**Q:** What is there to compute in a crystal as simple as gold?

**A:** A single length. Gold is face-centred cubic (Fm-3m), with one atom in the primitive cell and four in the conventional cube. Symmetry fixes every atom's site, with twelve equal neighbours at about 2.88 Å, so the volume settles the whole structure. The 6s electrons form the metallic bond. The nearly full 5d shell takes part as well, because relativity lowers 6s and raises 5d. The volume therefore tests how a functional balances the attraction and repulsion of these shells.

**Q:** Which measured volumes should I aim at?

**A:** There are two in "The thermal expansion of gold: point defect concentrations and pre-melting in a face-centred cubic metal" (2018, doi:10.1107/S1600576718002248), from X-ray powder diffraction on 99.999 % gold spread over MgO.

| quantity, as the paper describes it | measured | unit | conditions | method | source |
| --- | --- | --- | --- | --- | --- |
| cell volume: conventional cell volume (4 atoms) at 300 K, from fit to measured V(T) | 67.854 ± 0.002 | Å³ | 300 K | X-ray powder diffraction, Rietveld refinement | this paper |
| cell volume: conventional cell volume (4 atoms) extrapolated to 0 K from data down to 40 K, fit including vacancies | 67.1671 ± 0.0003 | Å³ | 0 K | X-ray powder diffraction with Grueneisen-Debye fit | this paper |

Neither is a single reading. The first is the reference volume of a polynomial fitted from 298 to 1335 K. The second is extrapolated from 40 K with a Grüneisen–Debye model that includes vacancies. The stated errors are those of the fits. Joining the hot-stage data to the cold-stage data took a scaling of 0.99984, about 0.01 Å³, which is more than those errors but far less than the spread between functionals. An earlier study cited in the paper used 67.85 Å³ at 300 K.

**Q:** Which of the two is fairer to a calculation?

**A:** The one at 0 K, because the computed nuclei stand still. Warming to 300 K swells the real cell by 0.69 Å³, or 1.0 %. Zero-point motion remains even at 0 K. If the zero-point energy of a Debye solid is put through the paper's fitted parameters, it accounts for roughly 0.2 Å³. That places a static target near 67 Å³.

**Q:** How would you choose the levels of theory?

**A:** To bracket the answer and then narrow it. LDA usually binds solids too tightly. PBE usually binds heavy metals too weakly, and RPBE more weakly still. PBEsol is a gradient functional adjusted for solids, r2SCAN adds the kinetic-energy density at a higher price, and D3(BJ) adds pairwise dispersion to PBE. A second PBE run with a coarse mesh and low cutoff tests convergence.

**Q:** What does such a run look like?

**A:** These were made with VASP 6.6.1. Each cell is relaxed twice, because the plane-wave basis is fixed when a run starts and should be rebuilt for the new cell. Here is the second LDA relaxation.

The input:

```
=== INCAR ===
SYSTEM = Au
PREC     = Accurate       ! precision mode
ENCUT    = 600            ! plane-wave cutoff, eV
EDIFF    = 1E-7           ! SCF threshold, eV
ISMEAR   = 1              ! smearing method
SIGMA    = 0.1            ! smearing width, eV
LREAL    = .FALSE.        ! projectors in reciprocal space
LASPH    = .TRUE.         ! aspherical terms in the spheres
NELM     = 80             ! most SCF steps
ALGO     = Normal         ! electronic algorithm
ISIF     = 3              ! what is computed and relaxed
LWAVE    = .FALSE.        ! write WAVECAR
LCHARG   = .FALSE.        ! write CHGCAR
IBRION   = 2              ! ionic algorithm
NSW      = 90             ! ionic steps
EDIFFG   = -0.005         ! ionic threshold
=== KPOINTS ===
regular mesh
0
G
  16 16 16
  0 0 0
=== POSCAR ===
Au
1.0
    0.0000000000      2.0262129848      2.0262129848
    2.0262129848      0.0000000000      2.0262129848
    2.0262129848      2.0262129848      0.0000000000
  Au
     1
Direct
     0.0000000000000000    0.0000000000000000    0.0000000000000000
=== PAW datasets ===
Au (LDA set)
[the cell comes from an earlier relaxation]
```

Command:

```
mpirun -np 1 vasp_std > vasp.out
```

Printed output ([...] marks what is left out):

```
--- OSZICAR ---
N       E                     dE             d eps       ncg     rms          rms(c)
[...]
DAV:  10    -0.444480170485E+01   -0.10433E-05   -0.87139E-07  2900   0.897E-03    0.490E-04
DAV:  11    -0.444480170620E+01   -0.13498E-08   -0.16974E-08  1570   0.137E-03
   1 F= -.44448017E+01 E0= -.44447497E+01  d E =-.444480E+01
--- OUTCAR ---
The static configuration has the point symmetry O_h .
 Subroutine INISYM returns: Found 48 space group operations
 Found    145 irreducible k-points:
   k-points           NKPTS =    145   k-points in BZ     NKDIM =    145   number of bands    NBANDS=      9
[...]
  in kB       -0.2604967     -0.2604967     -0.2604967      0.0000000      0.0000000      0.0000000
  external PRESSURE =      -0.2604967 kB  Pullay stress =       0.0000000 kB
[...]
 VOLUME and BASIS-vectors are now :
  energy-cutoff  :      600.00
  volume of cell :       16.64
      direct lattice vectors                 reciprocal lattice vectors
     0.000000000  2.026212985  2.026212985    -0.246765766  0.246765766  0.246765766
     2.026212985  0.000000000  2.026212985     0.246765766 -0.246765766  0.246765766
     2.026212985  2.026212985  0.000000000     0.246765766  0.246765766 -0.246765766
[...]
 POSITION                                       TOTAL-FORCE (eV/Angst)
      0.00000      0.00000      0.00000        -0.000000     -0.000000     -0.000000
[...]
  FREE ENERGIE OF THE ION-ELECTRON SYSTEM (eV)
  free  energy   TOTEN  =        -4.4448017062 eV
  energy  without entropy=       -4.4446457309  energy(sigma->0) =       -4.44474971
[...]
 reached required accuracy - stopping structural energy minimisation
[...]
```

It took 6.7 s of wall time (6.3 s of CPU time) on 1 MPI rank of Intel Xeon 6975P-C (Granite Rapids), shared host; peak memory 0.15 GiB.

`ISIF = 3` frees the cell, and the 16×16×16 mesh with `ISMEAR = 1` samples the Fermi surface. No `GGA` line appears, so the functional follows from the LDA dataset. Read "volume of cell", 16.64 Å³, and multiply by four for the conventional cube.

The first PBE relaxation starts from the deposited cell.

Input file:

```
=== INCAR ===
PREC = Accurate
ENCUT = 600
EDIFF = 1E-6
ISMEAR = 1
SIGMA = 0.1
LREAL = F
LASPH = T
NELM = 80
ALGO = Normal
ISIF = 3
LWAVE = F
LCHARG = F
GGA = PE
IBRION = 2
NSW = 90
EDIFFG = -0.01
=== KPOINTS ===
regular mesh
0
Gamma
  16 16 16
=== POSCAR ===
Au
1.0
    0.0000000000      2.0350000000      2.0350000000
    2.0350000000      0.0000000000      2.0350000000
    2.0350000000      2.0350000000      0.0000000000
Au
1
Direct
    0.0000000000      0.0000000000      0.0000000000
=== PAW datasets ===
Au (PBE set)
```

Run as:

```
mpirun -np 1 vasp_std > vasp.out
```

Output ([...] marks what is left out):

```
--- OSZICAR ---
   1 F= -.31866797E+01 E0= -.31866388E+01  d E =-.318668E+01
   2 F= -.31575100E+01 E0= -.31575349E+01  d E =0.291697E-01
   3 F= -.32203321E+01 E0= -.32203159E+01  d E =-.336524E-01
   4 F= -.32203455E+01 E0= -.32203267E+01  d E =-.336658E-01
--- OUTCAR ---
The static configuration has the point symmetry O_h .
 Subroutine INISYM returns: Found 48 space group operations
 Found    145 irreducible k-points:
   k-points           NKPTS =    145   k-points in BZ     NKDIM =    145   number of bands    NBANDS=      9
[...]
  in kB       -0.0121405     -0.0121405     -0.0121405      0.0000000      0.0000000      0.0000000
  external PRESSURE =      -0.0121405 kB  Pullay stress =       0.0000000 kB
[...]
 VOLUME and BASIS-vectors are now :
  energy-cutoff  :      600.00
  volume of cell :       17.95
      direct lattice vectors                 reciprocal lattice vectors
    -0.000000000  2.078015271  2.078015271    -0.240614209  0.240614209  0.240614209
     2.078015271  0.000000000  2.078015271     0.240614209 -0.240614209  0.240614209
     2.078015271  2.078015271  0.000000000     0.240614209  0.240614209 -0.240614209
[...]
 POSITION                                       TOTAL-FORCE (eV/Angst)
      0.00000      0.00000      0.00000        -0.000000     -0.000000      0.000000
[...]
  FREE ENERGIE OF THE ION-ELECTRON SYSTEM (eV)
  free  energy   TOTEN  =        -3.2203455053 eV
  energy  without entropy=       -3.2202889755  energy(sigma->0) =       -3.22032666
[...]
 reached required accuracy - stopping structural energy minimisation
[...]
```

It took 26 s of wall time (24 s of CPU time) on 1 MPI rank of Intel Xeon Platinum 8488C (Sapphire Rapids), shared host; peak memory 0.17 GiB.

The four `F=` lines show the energy rising at a trial step and then settling. The closing line confirms convergence.

For PBEsol the tag that matters is `GGA = PS`. The other changes tighten the thresholds and supply the relaxed cell.

The input, as changes against the previous one (- removed, + added):

```diff
-INCAR: EDIFF = 1E-6
-INCAR: EDIFFG = -0.01
+INCAR: EDIFF = 1E-7
+INCAR: EDIFFG = -0.005
-INCAR: GGA = PE
+INCAR: GGA = PS
-POSCAR: 0.00000 2.03500 2.03500
-POSCAR: 2.03500 0.00000 2.03500
-POSCAR: 2.03500 2.03500 0.00000
+POSCAR: 0.00000 2.04085 2.04085
+POSCAR: 2.04085 0.00000 2.04085
+POSCAR: 2.04085 2.04085 0.00000
+PAW: [the cell comes from an earlier relaxation]
```

Launched with:

```
mpirun -np 1 vasp_std > vasp.out
```

What it prints ([...] marks what is left out):

```
--- OSZICAR ---
N       E                     dE             d eps       ncg     rms          rms(c)
[...]
DAV:  10    -0.392364032000E+01   -0.33860E-05   -0.10571E-06  2904   0.115E-02    0.185E-03
DAV:  11    -0.392364032503E+01   -0.50251E-08   -0.27374E-08  1706   0.171E-03
   1 F= -.39236403E+01 E0= -.39236006E+01  d E =-.392364E+01
--- OUTCAR ---
The static configuration has the point symmetry O_h .
 Subroutine INISYM returns: Found 48 space group operations
 Found    145 irreducible k-points:
   k-points           NKPTS =    145   k-points in BZ     NKDIM =    145   number of bands    NBANDS=      9
[...]
  in kB        0.0482430      0.0482430      0.0482430      0.0000000      0.0000000     -0.0000000
  external PRESSURE =       0.0482430 kB  Pullay stress =       0.0000000 kB
[...]
 VOLUME and BASIS-vectors are now :
  energy-cutoff  :      600.00
  volume of cell :       17.00
      direct lattice vectors                 reciprocal lattice vectors
     0.000000000  2.040853805  2.040853805    -0.244995501  0.244995501  0.244995501
     2.040853805  0.000000000  2.040853805     0.244995501 -0.244995501  0.244995501
     2.040853805  2.040853805  0.000000000     0.244995501  0.244995501 -0.244995501
[...]
 POSITION                                       TOTAL-FORCE (eV/Angst)
      0.00000      0.00000      0.00000        -0.000000      0.000000      0.000000
[...]
  FREE ENERGIE OF THE ION-ELECTRON SYSTEM (eV)
  free  energy   TOTEN  =        -3.9236403250 eV
  energy  without entropy=       -3.9235212201  energy(sigma->0) =       -3.92360062
[...]
 reached required accuracy - stopping structural energy minimisation
[...]
```

It took 8.6 s of wall time (8.3 s of CPU time) on 1 MPI rank of Intel Xeon Platinum 8375C at 2.90GHz (Ice Lake), shared host; peak memory 0.16 GiB.

The first step already meets the criterion, with an external pressure of only 0.05 kB.

**Q:** How near do they come?

**A:** Each computed volume is set against both measured ones.

| quantity | level | computed | measured | computed − measured |
| --- | --- | --- | --- | --- |
| cell volume, 300 K; cell volume, extrapolated to 0 K (Å³) | PBE, coarse k mesh, 300 eV | 71.81 | 67.854 ± 0.002; 67.1671 ± 0.0003 | +3.95 (+5.8 %); +4.64 (+6.9 %) |
|  | LDA | 66.55 |  | −1.30 (−1.9 %); −0.62 (−0.9 %) |
|  | PBE | 71.79 |  | +3.93 (+5.8 %); +4.62 (+6.9 %) |
|  | PBE+D3(BJ) | 68.98 |  | +1.13 (+1.7 %); +1.82 (+2.7 %) |
|  | PBEsol | 68.00 |  | +0.15 (+0.2 %); +0.84 (+1.2 %) |
|  | r2SCAN | 70.30 |  | +2.44 (+3.6 %); +3.13 (+4.7 %) |
|  | RPBE | 73.90 |  | +6.05 (+8.9 %); +6.74 (+10.0 %) |

At 300 K PBEsol looks almost exact, at +0.2 %. That is a cancellation: its static cell is too large by about as much as the real one has expanded. Against the 0 K volume it is 1.2 % too large, while LDA is 0.9 % too small. Allowing for zero-point motion moves them to roughly +1.5 % and −0.6 %, so LDA then looks the nearer.

**Q:** Would you call LDA the winner?

**A:** Not firmly. These runs include scalar relativity but no spin–orbit coupling, which I would guess shifts the volume by a few tenths of a percent at most. The two levels also use different PAW datasets. Together these could narrow LDA's lead or remove it. Relaxing both with spin–orbit coupling would test the first of these doubts. AM05, another functional suited to solids, was planned as well, but its relaxation did not finish in time.

**Q:** PBE is almost 7 % too large at 0 K. Could the settings or my sample be to blame?

**A:** The numbers speak against the settings. Going from an 8×8×8 mesh and 300 eV to 16×16×16 and 600 eV changes the PBE volume by 0.02 Å³, against a miss of 4.62 Å³. The pressure left in any relaxed cell is at most 0.034 GPa, which for a metal as stiff as gold means a few hundredths of a percent.

The sample is no better a suspect. The paper finds that vacancies affect the volume clearly only above 800 K, and by almost 0.1 % at melting. Vibrations would enlarge the computed cell and so worsen the miss. What remains is chiefly PBE's weak binding, which RPBE exaggerates to 10.0 % and r2SCAN reduces only to 4.7 %.

**Q:** Dispersion seems to help PBE.

**A:** It takes 2.81 Å³ off the volume and leaves PBE+D3(BJ) 2.7 % too large at 0 K. Attraction between 5d shells is real, but conduction electrons screen it, and a pairwise correction describes that poorly. The gain may be partly fortuitous.

**Q:** Is r2SCAN worth its price here?

**A:** Not for this volume. Its two relaxations took about 4.5 minutes of CPU time on one MPI rank, roughly ten times the PBEsol pair on the same processor model with the same mesh and cutoff. About a factor of two of that comes from needing 70 electronic iterations instead of 34. Every other level needed less than a minute.

**Q:** What can I carry over to silver, copper or platinum?

**A:** The procedure carries over: extrapolate the measured volume to 0 K, allow for zero-point motion, and only then judge a functional. I would also expect LDA and PBE to bracket the volume again. The sizes of the errors do not carry over. In copper PBE's excess is usually much smaller and LDA's shortfall larger, so LDA's good showing in gold is no guide there. In light metals such as lithium, zero-point motion weighs far more than it does here.

2 further measured values of the paper are not compared: no like quantity was computed, the conditions lie outside the computed range, the units could not be converted, or the value follows from others.
